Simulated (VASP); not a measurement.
# Sr2TaGaO6: the band gap up a ladder of functionals, part 2 of 5

Wanted: bands and gap of Sr2TaGaO6 from one functional after another. The start is a cell from a database of measured crystal structures.

VASP 6.6.1, plane waves and PAW; the level of theory is named at each step.

Still holding for the runs below: Spin-orbit coupling is off here; with elements this heavy it splits and shifts levels by tenths of an eV or more.

So far, least gap on mesh and path (eV): step 2 (bands, level LDA, k 4×4×4) 3.93.

## Step 3: Bands with r2SCAN, k 4×4×4

This step: r2SCAN; plane waves and PAW (Sr_sv, Ta_pv, Ga_d, O) (VASP 6.6.1).

r2SCAN adds the kinetic-energy density, costs more than a GGA and is run with LASPH.

The input, INCAR:

```
SYSTEM = Sr2TaGaO6
PREC = Accurate
ENCUT = 520
EDIFF = 1E-06
NELM = 100
ISMEAR = 0
SIGMA = 0.02
LREAL = .FALSE.
ALGO = Normal
METAGGA = R2SCAN
LASPH = .TRUE.
NBANDS = 64
LORBIT = 11
LWAVE = .FALSE.
LCHARG = .FALSE.
KPAR = 8
```

The input, POSCAR:

```
Sr2TaGaO6
1.0
   -2.7876950000      2.7876950000      3.9474500000
    2.7876950000     -2.7876950000      3.9474500000
    2.7876950000      2.7876950000     -3.9474500000
Sr Ta Ga O
2 1 1 6
Direct
    0.7500000000      0.2500000000      0.5000000000
    0.2500000000      0.7500000000      0.5000000000
    0.5000000000      0.5000000000      0.0000000000
    0.0000000000      0.0000000000      0.0000000000
    0.2499000000      0.2499000000      0.0000000000
    0.7501000000      0.7501000000      0.0000000000
    0.2327000000      0.2671000000      0.4998000000
    0.2671000000      0.7673000000      0.0344000000
    0.7673000000      0.7329000000      0.5002000000
    0.7329000000      0.2327000000      0.9656000000
```

The input, KPOINTS:

```
Automatic mesh
0
Gamma
4 4 4
0 0 0
```

The input, KPOINTS_OPT:

```
Line mode
12
Line-mode
Reciprocal
  0.00000000   0.00000000   0.00000000 GAMMA
  0.00000000   0.00000000   0.50000000 X

  0.00000000   0.00000000   0.50000000 X
 -0.24936026   0.24936026   0.50000000 Y

 -0.24936026   0.24936026   0.50000000 Y
 -0.37468013   0.37468013   0.37468013 S

 -0.37468013   0.37468013   0.37468013 S
  0.00000000   0.00000000   0.00000000 GAMMA

  0.00000000   0.00000000   0.00000000 GAMMA
  0.50000000   0.50000000  -0.50000000 Z

  0.50000000   0.50000000  -0.50000000 Z
  0.37468013   0.62531987  -0.37468013 S1

  0.37468013   0.62531987  -0.37468013 S1
  0.00000000   0.50000000   0.00000000 N

  0.00000000   0.50000000   0.00000000 N
  0.25000000   0.25000000   0.25000000 P

  0.25000000   0.25000000   0.25000000 P
  0.50000000   0.50000000  -0.24936026 Y1

  0.50000000   0.50000000  -0.24936026 Y1
  0.50000000   0.50000000  -0.50000000 Z

  0.00000000   0.00000000   0.50000000 X
  0.25000000   0.25000000   0.25000000 P
```

Potentials, in the order of the species: Sr_sv, Ta_pv, Ga_d and O (PBE family, release 64).

Run with:

```bash
> mpirun -np 8 vasp_std
```

Log:

```text
[banner, memory and clock lines left out]
running    8 mpi-ranks, on    1 nodes
 distrk:  each k-point on    1 cores,    8 groups
 distr:  one band on    1 cores,    1 groups

 POSCAR found type information on POSCAR SrTaGaO
 POSCAR found :  4 types and      10 ions
 [... a notice as in an earlier step ...]

 [... a notice as in an earlier step ...]

 LDA part: xc-table for (None), standard interpolation
 POSCAR, INCAR and KPOINTS ok, starting setup
 FFT: planning ... GRIDC
 FFT: planning ... GRID_SOFT
 FFT: planning ... GRID
 WAVECAR not read
 entering main loop
       N       E                     dE             d eps       ncg     rms          rms(c)
DAV:   1     0.712422428022E+03    0.71242E+03   -0.39216E+04  2136   0.162E+03
DAV:   2    -0.799682433072E+02   -0.79239E+03   -0.71489E+03  2008   0.487E+02
DAV:   3    -0.185571003629E+03   -0.10560E+03   -0.10325E+03  2184   0.144E+02
DAV:   4    -0.191703505047E+03   -0.61325E+01   -0.60566E+01  2704   0.313E+01
DAV:   5    -0.191885963463E+03   -0.18246E+00   -0.18209E+00  2432   0.453E+00    0.421E+01
DAV:   6    -0.156093562303E+03    0.35792E+02   -0.21711E+01  2480   0.352E+01    0.184E+01
DAV:   7    -0.156567162306E+03   -0.47360E+00   -0.30371E+00  2240   0.758E+00    0.116E+01
DAV:   8    -0.156666617912E+03   -0.99456E-01   -0.62524E-01  2200   0.469E+00    0.257E+00
DAV:   9    -0.156608725466E+03    0.57892E-01   -0.16094E-01  2496   0.247E+00    0.512E-01
DAV:  10    -0.156610778725E+03   -0.20533E-02   -0.93504E-03  2240   0.521E-01    0.231E-01
DAV:  11    -0.156610966241E+03   -0.18752E-03   -0.12121E-03  2496   0.183E-01    0.928E-02
DAV:  12    -0.156611009649E+03   -0.43408E-04   -0.19357E-04  2456   0.895E-02    0.354E-02
DAV:  13    -0.156611011306E+03   -0.16580E-05   -0.24782E-05  2368   0.305E-02    0.938E-03
DAV:  14    -0.156611011140E+03    0.16638E-06   -0.29439E-06  2056   0.100E-02
   1 F= -.15661101E+03 E0= -.15661101E+03  d E =-.683174E-41
 Start KPOINTS_OPT (optional k-point list driver)
k-point batch [1-14\132]
       N       E                     dE             ncg
DAV:   1     0.256340354578E+04   -0.14657E+05     2112
DAV:   2    -0.850163437400E+04   -0.11065E+05     1944
DAV:   3    -0.100358540688E+05   -0.15342E+04     2240
DAV:   4    -0.101116213973E+05   -0.75767E+02     2440
DAV:   5    -0.101139445831E+05   -0.23232E+01     2568
DAV:   6    -0.101139892441E+05   -0.44661E-01     2336
DAV:   7    -0.101139899894E+05   -0.74533E-03     2576
DAV:   8    -0.101139900034E+05   -0.13975E-04     2136
DAV:   9    -0.101139900036E+05   -0.20388E-06     1600
[...]
k-point batch [127-132\132]
       N       E                     dE             ncg
DAV:   1     0.180507598822E+05   -0.11613E+05      912
DAV:   2     0.134255635557E+05   -0.46252E+04      824
DAV:   3     0.128041100984E+05   -0.62145E+03      968
DAV:   4     0.127721383971E+05   -0.31972E+02     1056
DAV:   5     0.127711125711E+05   -0.10258E+01     1112
DAV:   6     0.127710948537E+05   -0.17717E-01     1040
DAV:   7     0.127710943799E+05   -0.47382E-03     1120
DAV:   8     0.127710943752E+05   -0.46254E-05      936
DAV:   9     0.127710943752E+05   -0.69762E-07      712
```

The job ended after 4.2 min (8 MPI ranks of Intel Xeon 6975P-C (Granite Rapids), shared host; peak memory 3.5 GiB).

Parts of OUTCAR (step 3):

```text
The static configuration has the point symmetry C_4h.

 Found     14 irreducible k-points:

   NELECT =      80.0000    total number of electrons

 E-fermi :   3.0844

 k-point     1 :       0.0000    0.0000    0.0000
  band No.  band energies     occupation
    ...
     36       2.3131      2.00000
     37       2.3131      2.00000
     38       2.8190      2.00000
     39       2.8980      2.00000
     40       2.8980      2.00000
     41       7.4253      0.00000
     42       7.4253      0.00000
     43       7.4532      0.00000
     44       8.8702      0.00000
     45       8.9324      0.00000
    ...

 k-point     2 :       0.2500    0.0000    0.0000
  band No.  band energies     occupation
    ...
     36       2.3463      2.00000
     37       2.3692      2.00000
     38       2.5049      2.00000
     39       2.5364      2.00000
     40       2.6976      2.00000
     41       7.6457      0.00000
     42       7.6909      0.00000
     43       7.7242      0.00000
     44       9.6107      0.00000
     45       9.7523      0.00000
    ...

  Total        0.8939364      0.8939364      1.1876000      0.0000004     -0.0000000      0.0000000
  in kB       11.6721287     11.6721287     15.5064943      0.0000048     -0.0000000      0.0000000
  external PRESSURE =      12.9502506 kB  Pullay stress =       0.0000000 kB

 POSITION                                       TOTAL-FORCE (eV/Angst)
 -----------------------------------------------------------------------------------
     -0.00000      2.78770      1.97372        -0.000000      0.000000     -0.000000
      2.78770     -0.00000      1.97372        -0.000000      0.000000     -0.000000
      0.00000      0.00000      3.94745        -0.000000      0.000000     -0.000000
      0.00000      0.00000      0.00000        -0.000000      0.000000     -0.000000
      0.00000      0.00000      1.97294        -0.000000      0.000000     -0.068489
      0.00000      0.00000      5.92196        -0.000000      0.000000      0.068489
      1.48919      1.29739      0.00000        -0.000924     -0.066948     -0.000000
      1.49030     -1.29851      3.94745         0.066948     -0.000924     -0.000000
      1.29851      1.49030      3.94745         0.000924      0.066948     -0.000000
      1.29739      4.08620      0.00000        -0.066948      0.000924     -0.000000
 -----------------------------------------------------------------------------------
    total drift:                                0.000000      0.000000     -0.000000

  FREE ENERGIE OF THE ION-ELECTRON SYSTEM (eV)
  ---------------------------------------------------
  free  energy   TOTEN  =      -156.6110111401 eV

  energy  without entropy=     -156.6110111401  energy(sigma->0) =     -156.61101114

 total charge
# of ion       s       p       d       tot
------------------------------------------
    1        1.998   5.882   0.181   8.061
    2        1.998   5.882   0.181   8.061
    3        0.377   6.385   2.112   8.875
    4        0.598   0.708  10.292  11.598
    5        1.562   3.543   0.000   5.105
    6        1.562   3.543   0.000   5.105
    7        1.562   3.543   0.000   5.105
    8        1.562   3.543   0.000   5.105
    9        1.562   3.543   0.000   5.105
   10        1.562   3.543   0.000   5.105
--------------------------------------------------
tot         14.343  40.114  12.768  67.225

[... 8 parts as in an earlier step ...]

[... 5 further parts left out ...]
```

The PAW data sets were made with PBE, which is usual practice but a small mismatch for other functionals.

Numbers from this step:

- free energy (TOTEN): -156.6110 eV
- Fermi energy: 3.084 eV
- pressure: 1.295 GPa
- least gap on mesh and path: 4.527 eV
- least direct gap on mesh and path: 4.527 eV

The electronic bands at the labelled points (eV, zero at the valence-band top; v1 is the highest filled band, c1 the lowest empty one):

| point | v4 | v3 | v2 | v1 | c1 | c2 | c3 | c4 |
| --- | --- | --- | --- | --- | --- | --- | --- | --- |
| Γ | -0.58 | -0.08 | 0.00 | 0.00 | 4.53 | 4.53 | 4.56 | 5.97 |
| 0.45 of the way | -0.85 | -0.48 | -0.48 | -0.03 | 4.60 | 5.02 | 5.03 | 6.72 |
| X | -1.44 | -0.98 | -0.97 | -0.07 | 4.70 | 5.39 | 5.68 | 6.13 |
| 0.45 of the way | -1.11 | -1.10 | -1.00 | -0.17 | 4.80 | 5.38 | 5.68 | 6.25 |
| Y | -1.44 | -1.18 | -0.54 | -0.53 | 5.11 | 5.14 | 5.69 | 6.56 |
| 0.45 of the way | -1.38 | -0.96 | -0.77 | -0.37 | 4.97 | 5.31 | 5.65 | 6.51 |
| S | -1.12 | -1.05 | -0.77 | -0.30 | 4.87 | 5.49 | 5.54 | 6.48 |
| 0.45 of the way | -0.70 | -0.50 | -0.43 | -0.30 | 4.91 | 4.92 | 5.03 | 7.23 |
| Γ | -0.58 | -0.08 | 0.00 | 0.00 | 4.53 | 4.53 | 4.56 | 5.97 |
| 0.55 of the way | -0.93 | -0.62 | -0.62 | -0.07 | 4.64 | 5.19 | 5.19 | 6.73 |
| Z | -1.52 | -0.94 | -0.94 | -0.09 | 4.72 | 5.69 | 5.69 | 5.86 |
| 0.45 of the way | -1.38 | -1.07 | -0.90 | -0.14 | 4.76 | 5.65 | 5.66 | 6.00 |
| S1 | -1.12 | -1.05 | -0.77 | -0.30 | 4.87 | 5.49 | 5.54 | 6.48 |
| 0.45 of the way | -0.92 | -0.76 | -0.60 | -0.47 | 4.94 | 5.21 | 5.28 | 7.25 |
| N | -0.66 | -0.57 | -0.45 | -0.43 | 4.92 | 4.97 | 5.03 | 7.87 |
| 0.45 of the way | -0.88 | -0.66 | -0.61 | -0.55 | 5.04 | 5.05 | 5.28 | 7.33 |
| P | -1.48 | -1.18 | -0.55 | -0.55 | 5.14 | 5.14 | 5.55 | 6.68 |
| 0.45 of the way | -1.11 | -1.02 | -0.79 | -0.29 | 4.87 | 5.43 | 5.49 | 6.57 |
| Y1 | -1.44 | -1.18 | -0.54 | -0.53 | 5.11 | 5.14 | 5.69 | 6.56 |
| 0.45 of the way | -1.13 | -1.04 | -1.03 | -0.22 | 4.85 | 5.48 | 5.69 | 6.22 |
| Z | -1.52 | -0.94 | -0.94 | -0.09 | 4.72 | 5.69 | 5.69 | 5.86 |
| jump to X | -1.44 | -0.98 | -0.97 | -0.07 | 4.70 | 5.39 | 5.68 | 6.13 |
| 0.45 of the way | -1.14 | -1.10 | -1.04 | -0.17 | 4.80 | 5.47 | 5.54 | 6.31 |
| P | -1.48 | -1.18 | -0.55 | -0.55 | 5.14 | 5.14 | 5.55 | 6.68 |

Of the projections kept (Sr, Ta, Ga, O), the largest for each band there; the rest of the weight can lie on other orbitals:

```
point      v4      v3      v2      v1       c1       c2       c3       c4
    Γ  O 0.96  O 0.99  O 1.00  O 1.00  Ta 0.76  Ta 0.76  Ta 0.76  Sr 0.94
    X  O 0.92  O 0.94  O 0.94  O 0.98  Ta 0.86  Ta 0.59  Ta 0.72  Ta 0.49
    Y  O 0.92  O 0.85  O 0.97  O 0.96  Ta 0.77  Ta 0.78  Ta 0.72  Ga 0.41
    S  O 0.93  O 0.95  O 0.92  O 0.97  Ta 0.81  Ta 0.74  Ta 0.73  Ga 0.41
    Γ  O 0.96  O 0.99  O 1.00  O 1.00  Ta 0.76  Ta 0.76  Ta 0.76  Sr 0.94
    Z  O 0.92  O 0.94  O 0.94  O 0.97  Ta 0.86  Ta 0.72  Ta 0.72  Ga 0.43
```

Force by atom:

```
atom  x (eV/Å)  y (eV/Å)  z (eV/Å)    size
 Sr1    0.0000    0.0000    0.0000  0.0000
 Sr2    0.0000    0.0000    0.0000  0.0000
 Ta3    0.0000    0.0000    0.0000  0.0000
 Ga4    0.0000    0.0000    0.0000  0.0000
  O5    0.0000    0.0000   -0.0685  0.0685
  O6    0.0000    0.0000    0.0685  0.0685
  O7   -0.0009   -0.0669    0.0000  0.0670
  O8    0.0669   -0.0009    0.0000  0.0670
  O9    0.0009    0.0669    0.0000  0.0670
 O10   -0.0669    0.0009    0.0000  0.0670
```

The gap is 4.53 eV, direct at Γ. Against LDA that is +0.59 eV; this run took 2.8 times the core time.

## Step 4: Bands with TB-mBJ, k 4×4×4

This step: TB-mBJ; plane waves and PAW (Sr_sv, Ta_pv, Ga_d, O) (VASP 6.6.1).

TB-mBJ is a local potential fitted to gaps: it costs far less than a hybrid but gives no energy.

INCAR, as its differences from that of step 3:

```diff
@@ -4,3 +4,3 @@
 EDIFF = 1E-06
-NELM = 100
+NELM = 150
 ISMEAR = 0
@@ -9,3 +9,3 @@
 ALGO = Normal
-METAGGA = R2SCAN
+METAGGA = MBJ
 LASPH = .TRUE.
```

POSCAR is that of step 3.

KPOINTS is that of step 3.

KPOINTS_OPT is that of step 3.

Run with:

```bash
> mpirun -np 8 vasp_std
```

Log:

```text
[... set-up lines as in an earlier step ...]
 entering main loop
       N       E                     dE             d eps       ncg     rms          rms(c)
DAV:   1     0.208864382808E+04    0.20886E+04   -0.38435E+04  2112   0.156E+03
DAV:   2     0.133693190582E+04   -0.75171E+03   -0.67737E+03  1976   0.455E+02
DAV:   3     0.123286955888E+04   -0.10406E+03   -0.10151E+03  2360   0.139E+02
DAV:   4     0.122813099920E+04   -0.47386E+01   -0.46674E+01  2544   0.295E+01
[...]
DAV:  68     0.124463936745E+04    0.24412E-04   -0.31720E-10   920   0.108E-04    0.187E-05
DAV:  69     0.124463938563E+04    0.18173E-04   -0.10999E-10   920   0.695E-05    0.150E-05
DAV:  70     0.124463938616E+04    0.52926E-06   -0.52444E-11   920   0.441E-05
   1 F= 0.12446394E+04 E0= 0.12446394E+04  d E =-.413319E-15
 Start KPOINTS_OPT (optional k-point list driver)
k-point batch [1-14\132]
       N       E                     dE             ncg
DAV:   1     0.385724769920E+04   -0.13363E+05     2152
DAV:   2    -0.714990846689E+04   -0.11007E+05     1992
DAV:   3    -0.861718017366E+04   -0.14673E+04     2256
DAV:   4    -0.868464659768E+04   -0.67466E+02     2424
DAV:   5    -0.868706690503E+04   -0.24203E+01     2664
DAV:   6    -0.868710462259E+04   -0.37718E-01     2320
DAV:   7    -0.868710534218E+04   -0.71958E-03     2584
DAV:   8    -0.868710535638E+04   -0.14205E-04     2168
DAV:   9    -0.868710535668E+04   -0.29359E-06     1632
[...]
k-point batch [127-132\132]
       N       E                     dE             ncg
DAV:   1     0.187309022011E+05   -0.10933E+05      896
DAV:   2     0.140368750822E+05   -0.46940E+04      832
DAV:   3     0.134217706824E+05   -0.61510E+03      968
DAV:   4     0.133891016256E+05   -0.32669E+02     1064
DAV:   5     0.133880958849E+05   -0.10057E+01     1120
DAV:   6     0.133880819211E+05   -0.13964E-01     1008
DAV:   7     0.133880817003E+05   -0.22084E-03     1144
DAV:   8     0.133880816952E+05   -0.50564E-05      928
DAV:   9     0.133880816951E+05   -0.10275E-06      688
```

It took 3.1 min on 8 MPI ranks; peak memory 3.6 GiB.

From OUTCAR (step 4):

```text
  Total     -197.5014421   -197.5014421   -197.5984578      0.0004217      0.0000000      0.0000000
  in kB    -2578.7765485  -2578.7765485  -2580.0432825      0.0055067      0.0000000      0.0000000
  external PRESSURE =   -2579.1987932 kB  Pullay stress =       0.0000000 kB

 POSITION                                       TOTAL-FORCE (eV/Angst)
 -----------------------------------------------------------------------------------
     -0.00000      2.78770      1.97372         0.000000      0.000000      0.000000
      2.78770     -0.00000      1.97372         0.000000      0.000000      0.000000
      0.00000      0.00000      3.94745         0.000000      0.000000      0.000000
      0.00000      0.00000      0.00000         0.000000      0.000000      0.000000
      0.00000      0.00000      1.97294         0.000000      0.000000     -0.498791
      0.00000      0.00000      5.92196         0.000000      0.000000      0.498791
      1.48919      1.29739      0.00000        -0.179132     -0.509338      0.000000
      1.49030     -1.29851      3.94745         0.509338     -0.179132      0.000000
      1.29851      1.49030      3.94745         0.179132      0.509338     -0.000000
      1.29739      4.08620      0.00000        -0.509338      0.179132      0.000000
 -----------------------------------------------------------------------------------
    total drift:                                0.000000      0.000000     -0.000000

  FREE ENERGIE OF THE ION-ELECTRON SYSTEM (eV)
  ---------------------------------------------------
  free  energy   TOTEN  =      1244.6393861564 eV

  energy  without entropy=     1244.6393861564  energy(sigma->0) =     1244.63938616

[... 2 parts as in an earlier step ...]

[... 1 further part left out ...]
[key lines of the parts left out:]
E-fermi :   3.9471
```

This functional is a potential without an energy, so its energies, forces and stress mean nothing and are not read.

Electronic bands along the path, in eV, zero at the valence-band top; v1 is the highest filled band, c1 the lowest empty one:

```csv
point,v4,v3,v2,v1,c1,c2,c3,c4
Γ,-0.62,-0.06,0.00,0.00,5.28,5.28,5.30,6.92
0.45 of the way,-0.83,-0.44,-0.43,-0.02,5.37,5.70,5.70,7.55
X,-1.26,-0.95,-0.94,-0.06,5.51,6.11,6.29,6.93
0.45 of the way,-1.05,-1.02,-0.92,-0.15,5.58,6.07,6.29,7.09
Y,-1.31,-1.10,-0.48,-0.46,5.82,5.85,6.29,7.42
0.45 of the way,-1.22,-0.92,-0.68,-0.33,5.71,5.99,6.26,7.38
S,-1.00,-0.91,-0.76,-0.26,5.63,6.13,6.17,7.35
0.45 of the way,-0.62,-0.46,-0.45,-0.27,5.63,5.64,5.71,7.91
Γ,-0.62,-0.06,0.00,0.00,5.28,5.28,5.30,6.92
0.55 of the way,-0.88,-0.57,-0.57,-0.06,5.41,5.84,5.84,7.60
Z,-1.33,-0.91,-0.91,-0.08,5.51,6.29,6.29,6.78
0.45 of the way,-1.20,-1.02,-0.88,-0.12,5.55,6.26,6.27,6.91
S1,-1.00,-0.91,-0.76,-0.26,5.63,6.13,6.17,7.35
0.45 of the way,-0.84,-0.67,-0.60,-0.42,5.67,5.90,5.94,8.07
N,-0.61,-0.51,-0.48,-0.45,5.66,5.69,5.73,8.36
0.45 of the way,-0.83,-0.65,-0.55,-0.50,5.76,5.76,5.94,8.14
P,-1.30,-1.11,-0.48,-0.48,5.85,5.85,6.19,7.50
0.45 of the way,-0.99,-0.89,-0.78,-0.26,5.64,6.09,6.12,7.41
Y1,-1.31,-1.10,-0.48,-0.46,5.82,5.85,6.29,7.42
0.45 of the way,-1.06,-0.99,-0.90,-0.19,5.61,6.12,6.29,7.11
Z,-1.33,-0.91,-0.91,-0.08,5.51,6.29,6.29,6.78
jump to X,-1.26,-0.95,-0.94,-0.06,5.51,6.11,6.29,6.93
0.45 of the way,-1.05,-1.00,-0.99,-0.15,5.58,6.15,6.17,7.13
P,-1.30,-1.11,-0.48,-0.48,5.85,5.85,6.19,7.50
```

Of the projections kept (Sr, Ta, Ga, O), the largest for each band there; the rest of the weight can lie on other orbitals:

```
point      v4      v3      v2      v1       c1       c2       c3       c4
    Γ  O 0.97  O 0.99  O 1.00  O 1.00  Ta 0.76  Ta 0.76  Ta 0.76  Sr 0.96
    X  O 0.93  O 0.95  O 0.95  O 0.99  Ta 0.86  Ta 0.70  Ta 0.75  Ta 0.48
    Y  O 0.93  O 0.88  O 0.97  O 0.97  Ta 0.80  Ta 0.80  Ta 0.75  Ta 0.39
    S  O 0.94  O 0.96  O 0.93  O 0.98  Ta 0.83  Ta 0.77  Ta 0.76  Ta 0.40
    Γ  O 0.97  O 0.99  O 1.00  O 1.00  Ta 0.76  Ta 0.76  Ta 0.76  Sr 0.96
    Z  O 0.93  O 0.95  O 0.95  O 0.98  Ta 0.86  Ta 0.75  Ta 0.75  Ta 0.43
```

The gap is 5.28 eV, direct at Γ. Against LDA that is +1.34 eV; this run took 2.1 times the core time.

(Part 2 of 5 ends here.)

[Lines on the potential files, build, host, timing and source positions are cut from VASP's logs without a mark.]

[Logs are printed without paths, hosts, clocks, repeated set-up lines and the standing remarks that a program may print on its own settings, such as how far it seeks lower states.]

[Hosts, paths, dates, database ids (printed as entryN), source tags and the programs' standing remarks are cut or masked in the printed files.]

[A measured line is paired with the nearest computed mode of its activity, which favours agreement.]

[In band tables of VASP the shares of atoms and orbitals are scaled to a sum of 1 inside the atoms' spheres.]
